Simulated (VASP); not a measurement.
# BaSr3 (Fm-3m) in VASP: further runs

Runs on BaSr3. Level: PBEsol. Tasks: relaxation of volume and atoms at fixed shape, single point.

Everything below comes from runs of VASP 6.6.1. Logs are shortened: lines on timing, memory, paths and dates and some standing lists are left out, and cuts for length are marked.

## 1. The cell of the first run

Symmetry: Fm-3m, No. 225, cubic system. The conventional cell has a = 9.750 Å, b = 9.750 Å, c = 9.750 Å, α = 90.00°, β = 90.00°, γ = 90.00°. Within 5.5 Å of Ba (site symmetry m-3m) lie 14 Sr at 4.22 to 4.88 Å. Within 5.5 Å of Sr (site symmetry -43m) lie 4 Ba at 4.22 Å and 10 Sr at 4.22 to 4.88 Å. Within 5.5 Å of Sr (site symmetry m-3m) lie 8 Sr at 4.22 Å and 6 Ba at 4.88 Å.

## 2. Relaxation of volume and atoms at fixed shape, PBEsol

Input file INCAR:

```
  PREC = Accurate
  ENCUT = 600
  EDIFF = 1E-7
  ISMEAR = -1
  SIGMA = 0.1
  LREAL = False
  LASPH = True
  NELM = 100
  ALGO = Normal
  ISIF = 8
  LWAVE = False
  LCHARG = False
  GGA = PS
  IBRION = 2
  NSW = 80
  EDIFFG = -0.03
```

Input file KPOINTS:

```
regular mesh
0
Gamma
  4 4 4
```

Input file POSCAR:

```
BaSr3
1.0
    0.0000000000      4.8750287800      4.8750287800
    4.8750287800      0.0000000000      4.8750287800
    4.8750287800      4.8750287800      0.0000000000
Ba Sr
1 3
Direct
    0.0000000000      0.0000000000      0.0000000000
    0.2500000000      0.2500000000      0.2500000000
    0.7500000000      0.7500000000      0.7500000000
    0.5000000000      0.5000000000      0.5000000000
```

Potentials or basis: VASP PAW PBE potentials, release 64 (Ba_sv, Sr_sv).

Started as:

```sh
cat potpaw_PBE.64/Ba_sv/POTCAR potpaw_PBE.64/Sr_sv/POTCAR > POTCAR
mpirun -np 1 vasp_std > vasp.out
```

OUTCAR:

```text
PREC = Accurate
   ENCUT = 600
   EDIFF = 1E-7
   ISMEAR = -1
   LREAL = False
   LASPH = True
   NELM = 100
   ISIF = 8
   GGA = PS
   IBRION = 2
   NSW = 80
   EDIFFG = -0.03

 ion  position               nearest neighbor table
   1  0.000  0.000  0.000-   3 4.22   3 4.22   3 4.22   2 4.22   3 4.22   2 4.22   2 4.22   2 4.22
                             4 4.88   4 4.88   4 4.88   4 4.88   4 4.88   4 4.88
   2  0.250  0.250  0.250-   1 4.22   1 4.22   1 4.22   1 4.22   4 4.22   4 4.22   4 4.22   4 4.22
                             3 4.88   3 4.88   3 4.88   3 4.88   3 4.88   3 4.88
   3  0.750  0.750  0.750-   4 4.22   4 4.22   4 4.22   1 4.22   4 4.22   1 4.22   1 4.22   1 4.22
                             2 4.88   2 4.88   2 4.88   2 4.88   2 4.88   2 4.88
   4  0.500  0.500  0.500-   2 4.22   2 4.22   2 4.22   2 4.22   3 4.22   3 4.22   3 4.22   3 4.22
                             1 4.88   1 4.88   1 4.88   1 4.88   1 4.88   1 4.88

  LATTYP: Found a face centered cubic cell.
 ALAT       =     9.7500575600

  Lattice vectors:

 A1 = (   0.0000000000,   4.8750287800,   4.8750287800)
 A2 = (   4.8750287800,   0.0000000000,   4.8750287800)
 A3 = (   4.8750287800,   4.8750287800,   0.0000000000)

Analysis of symmetry for initial positions (statically):
=====================================================================
 Subroutine PRICEL returns:
 Original cell was already a primitive cell.

 Routine SETGRP: Setting up the symmetry group for a
 face centered cubic supercell.

 Subroutine GETGRP returns: Found 48 space group operations
 (whereof 48 operations were pure point group operations)
 out of a pool of 48 trial point group operations.

The static configuration has the point symmetry O_h .

Analysis of symmetry for dynamics (positions and initial velocities):
=====================================================================
 Subroutine PRICEL returns:
 Original cell was already a primitive cell.

 Routine SETGRP: Setting up the symmetry group for a
 face centered cubic supercell.

 Subroutine GETGRP returns: Found 48 space group operations
 (whereof 48 operations were pure point group operations)
 out of a pool of 48 trial point group operations.

The dynamic configuration has the point symmetry O_h .

 Subroutine INISYM returns: Found 48 space group operations
 (whereof 48 operations are pure point group operations),
 and found     1 'primitive' translations

----------------------------------------------------------------------------------------

                                     Primitive cell

  volume of cell :     231.7189

  direct lattice vectors                    reciprocal lattice vectors
     0.000000000  4.875028780  4.875028780    -0.102563497  0.102563497  0.102563497
     4.875028780  0.000000000  4.875028780     0.102563497 -0.102563497  0.102563497
     4.875028780  4.875028780  0.000000000     0.102563497  0.102563497 -0.102563497

  length of vectors
     6.894331818  6.894331818  6.894331818     0.177645188  0.177645188  0.177645188

  position of ions in fractional coordinates (direct lattice)
     0.000000000  0.000000000  0.000000000
     0.250000000  0.250000000  0.250000000
     0.750000000  0.750000000  0.750000000
     0.500000000  0.500000000  0.500000000

  ion indices of the primitive-cell ions
   primitive index   ion index
                 1           1
                 2           2
                 3           3
                 4           4

----------------------------------------------------------------------------------------

 KPOINTS: regular mesh

Automatic generation of k-mesh.
 Grid dimensions read from file:
 generate k-points for:    4    4    4

 Generating k-lattice:

  Cartesian coordinates                     Fractional coordinates (reciprocal lattice)
    -0.025640874  0.025640874  0.025640874     0.250000000  0.000000000  0.000000000
     0.025640874 -0.025640874  0.025640874     0.000000000  0.250000000  0.000000000
     0.025640874  0.025640874 -0.025640874     0.000000000  0.000000000  0.250000000

  Length of vectors
     0.044411297  0.044411297  0.044411297

  Shift w.r.t. Gamma in fractional coordinates (k-lattice)
     0.000000000  0.000000000  0.000000000

 Subroutine IBZKPT returns following result:
 ===========================================

 Found      8 irreducible k-points:

 Following reciprocal coordinates:
            Coordinates               Weight
  0.000000  0.000000  0.000000      1.000000
  0.250000  0.000000  0.000000      8.000000
  0.500000  0.000000  0.000000      4.000000
  0.250000  0.250000  0.000000      6.000000
  0.500000  0.250000  0.000000     24.000000
 -0.250000  0.250000  0.000000     12.000000
  0.500000  0.500000  0.000000      3.000000
 -0.250000  0.500000  0.250000      6.000000
   k-points           NKPTS =      8   k-points in BZ     NKDIM =      8   number of bands    NBANDS=     24
   number of dos      NEDOS =    301   number of ions     NIONS =      4
   total plane-waves  NPLWV = 175616
   dimension x,y,z NGX =    56 NGY =   56 NGZ =   56
   dimension x,y,z NGXF=   112 NGYF=  112 NGZF=  112
   ions per type =               1   3
   NGX,Y,Z   is equivalent  to a cutoff of  13.50, 13.50, 13.50 a.u.
   NGXF,Y,Z  is equivalent  to a cutoff of  27.01, 27.01, 27.01 a.u.
 SYSTEM =  unknown system
   PREC   = accura    normal or accurate (medium, high low for compatibility)
   ISTART =      0    job   : 0-new  1-cont  2-samecut
   ICHARG =      2    charge: 1-file 2-atom 10-const
   ISPIN  =      1    spin polarized calculation?
   LNONCOLLINEAR =      F non collinear calculations
   LSORBIT =      F    spin-orbit coupling
   LASPH  =      T    aspherical Exc in radial PAW
   ENCUT  =  600.0 eV  44.10 Ry    6.64 a.u.  13.77 13.77 13.77*2*pi/ulx,y,z
   NELM   =    100;   NELMIN=  2; NELMDL= -5     # of ELM steps
   EDIFF  = 0.1E-06   stopping-criterion for ELM
   LREAL  =      F    real-space projection
   EDIFFG = -.3E-01   stopping-criterion for IOM
   NSW    =     80    number of steps for IOM
   IBRION =      2    ionic relax: 0-MD 1-quasi-New 2-CG
   NFREE  =      1    steps in history (QN), initial steepest desc. (CG)
   ISIF   =      8    stress and relaxation
   ISYM   =      2    0-nonsym 1-usesym 2-fastsym
   POTIM  = 0.5000    time-step for ionic-motion
   TEBEG  =    0.0;   TEEND  =   0.0 temperature during run
   PSTRESS=    0.0 pullay stress
   NELECT =      40.0000    total number of electrons
   NUPDOWN=      -1.0000    fix difference up-down
   EMIN   =  10.00;   EMAX   =-10.00  energy-range for DOS
   EFERMI =   0.00;   METHOD = LEGACY
   ISMEAR =    -1;   SIGMA  =   0.10  broadening in eV -4-tet -1-fermi 0-gaus
   EFERMI_NEDOS =   21; number of points for ismear=-14 and -15
   IALGO  =     38    algorithm
   IMIX   =      4    mixing-type and parameters
     AMIX     =   0.40;   BMIX     =  1.00
     AMIX_MAG =   1.60;   BMIX_MAG =  1.00
  volume/ion in A,a.u.               =      57.93       390.93
  Fermi-wavevector in a.u.,A,eV,Ry     =   0.911537  1.722555 11.305077  0.830900
  Thomas-Fermi vector in A             =   2.035828
   LORBIT       =      0    0 simple, 1 ext, 2 COOP (PROOUT), +10 PAW based schemes
   GGA     = PS    functional components
   LHFCALC =     F    Hartree Fock is set to
   AEXX    =    0.0000 exact exchange contribution
   IVDW    =     0    specifies the selected vdW correction
   LEPSILON=     F    determine dielectric tensor
   LRPA    =     F    only Hartree local field effects (RPA)
 conjugate gradient relaxation of ions
 non-spin polarized calculation
  energy-cutoff  :      600.00
  volume of cell :      231.72
 maximum number of plane-waves:      7799
   NGX = 27   NGY = 27   NGZ = 27

--------------------------------------- Ionic step        1  -------------------------------------------

 number of electron      39.9999999 magnetization

 Free energy of the ion-electron system (eV)
  ---------------------------------------------------
  ext. energy  EPLUGINS =         0.00000000
  ---------------------------------------------------
  free energy    TOTEN  =        -7.68968898 eV

  energy without entropy =       -7.49249887  energy(sigma->0) =       -7.59109393

------------------------ aborting loop because EDIFF is reached ----------------------------------------

  FORCE on cell =-STRESS in cart. coord.  units (eV):
  Direction    XX          YY          ZZ          XY          YZ          ZX
  --------------------------------------------------------------------------------------
  -------------------------------------------------------------------------------------
  Total       -1.3193411     -1.3193411     -1.3193411      0.0000000      0.0000000      0.0000000
  in kB       -9.1223372     -9.1223372     -9.1223372      0.0000000      0.0000000      0.0000000
  external PRESSURE =      -9.1223372 kB  Pullay stress =       0.0000000 kB
[... 61 lines left out ...]
  energy  without entropy=       -7.5524205744  energy(sigma->0) =       -7.64459255

--------------------------------------- Ionic step        3  -------------------------------------------

 number of electron      40.0000001 magnetization

 Free energy of the ion-electron system (eV)
  ---------------------------------------------------
  ext. energy  EPLUGINS =         0.00000000
  ---------------------------------------------------
  free energy    TOTEN  =        -7.74957470 eV

  energy without entropy =       -7.57438039  energy(sigma->0) =       -7.66197754

 E-fermi :   1.7290     XC(G=0):  -7.6724

 val. band max:        1.7175613115   @ k =   0.5000   0.0000   0.0000
 cond. band min:       1.7341766133   @ k =  -0.2500   0.2500   0.0000
 fundamental gap:      0.0166153018
 Fermi energy:         1.7289866356

 k-point     1 :       0.0000    0.0000    0.0000
  band No.  band energies     occupation
      1     -34.6639      2.00000
      2     -34.6549      2.00000
      3     -34.6355      2.00000
      4     -26.9121      2.00000
      5     -16.7093      2.00000
      6     -16.7093      2.00000
[... 236 lines left out ...]
  FREE ENERGIE OF THE ION-ELECTRON SYSTEM (eV)
  ---------------------------------------------------
  free  energy   TOTEN  =        -7.7495746965 eV

  energy  without entropy=       -7.5743803892  energy(sigma->0) =       -7.66197754

 reached required accuracy - stopping structural energy minimisation
```

Run time: 5 min. Hardware: 1 thread of AMD EPYC (Zen 3), shared host; peak memory 0.45 GiB.

Results:

```
Free energy                           : -7.7496 eV
Relaxed volume                        : 53.17 Å³/atom
Relaxed cell                          : a = 6.700 Å, b = 6.700 Å, c = 6.700 Å, α = 60.00°, β = 60.00°, γ = 60.00°
Space group after relaxing (to 0.1 Å) : Fm-3m (No. 225)
Energy gained by relaxing             : 15.0 meV/atom
Ionic steps                           : 3
Pressure after relaxing               : 0.0 GPa
Band gap on the k mesh                : zero (bands 20 and 21 overlap by 0.17 eV)
```

The path:
```tsv
step	energy change (eV)	largest force (eV/Å)	pressure (GPa)	volume (Å³)
1	0.0000	0.0000	-0.91	231.72
2	-0.0471	0.0000	-0.46	220.83
3	-0.0599	0.0000	-0.04	212.68
```

Final structure:
```
Ba Sr
1.0
     0.00000    4.73769    4.73769
     4.73769    0.00000    4.73769
     4.73769    4.73769    0.00000
Ba Sr
1 3
Direct
  0.00000 0.00000 0.00000
  0.25000 0.25000 0.25000
  0.75000 0.75000 0.75000
  0.50000 0.50000 0.50000
```

Caveat: the PAW data sets were made with another functional, which shifts forces and pressure a little; spin-orbit coupling is left out, which moves the levels of the heavy elements.

## 3. Single point, PBEsol

This run uses another cell than the first one, of 52.94 Å³/atom.

Input file INCAR:

```
SYSTEM = BaSr3
  PREC = Accurate
  ENCUT = 520
  EDIFF = 1E-6
  ISMEAR = -1
  SIGMA = 0.1
  LREAL = .FALSE.
  LASPH = .TRUE.
  NELM = 60
  ALGO = Normal
  ISIF = 2
  LWAVE = .FALSE.
  LCHARG = .FALSE.
  GGA = PS
  NBANDS = 28
```

Input file KPOINTS:

```
regular mesh
0
G
  4 4 4
  0 0 0
```

Input file POSCAR:

```
BaSr3
1.0
    0.0000000000      4.7306918191      4.7306918191
    4.7306918191      0.0000000000      4.7306918191
    4.7306918191      4.7306918191      0.0000000000
Ba Sr
1 3
Direct
    0.0000000000      0.0000000000      0.0000000000
    0.2500000000      0.2500000000      0.2500000000
    0.7500000000      0.7500000000      0.7500000000
    0.5000000000      0.5000000000      0.5000000000
```

Potentials or basis: VASP PAW PBE potentials, release 64 (Ba_sv, Sr_sv).

Started as:

```sh
cat potpaw_PBE.64/Ba_sv/POTCAR potpaw_PBE.64/Sr_sv/POTCAR > POTCAR
mpirun -np 1 vasp_std > vasp.out
```

Wall time 22 s (1 thread of Intel Xeon 8481C, shared host); peak memory 0.35 GiB.

Results (log left out):

- Free energy: -7.7497 eV
- Pressure: 0.0 GPa
- Band gap on the k mesh: zero (bands 20 and 21 overlap by 0.17 eV)

Levels at points of the mesh, in eV from the Fermi level:
```csv
k point,band 17,band 18,band 19,band 20,band 21,band 22,band 23,band 24
"(0.00, 0.00, 0.00)",-3.51,-0.34,-0.34,0.17,0.17,0.17,0.69,0.69
"(0.50, 0.00, 0.00)",-1.98,-1.93,-0.01,-0.01,0.45,0.45,0.61,0.63
"(0.50, 0.50, 0.00)",-1.63,-1.48,-1.18,-0.74,0.63,0.63,1.00,1.05
```

Caveat: the PAW data sets were made with another functional, which shifts forces and pressure a little; spin-orbit coupling is left out, which moves the levels of the heavy elements.
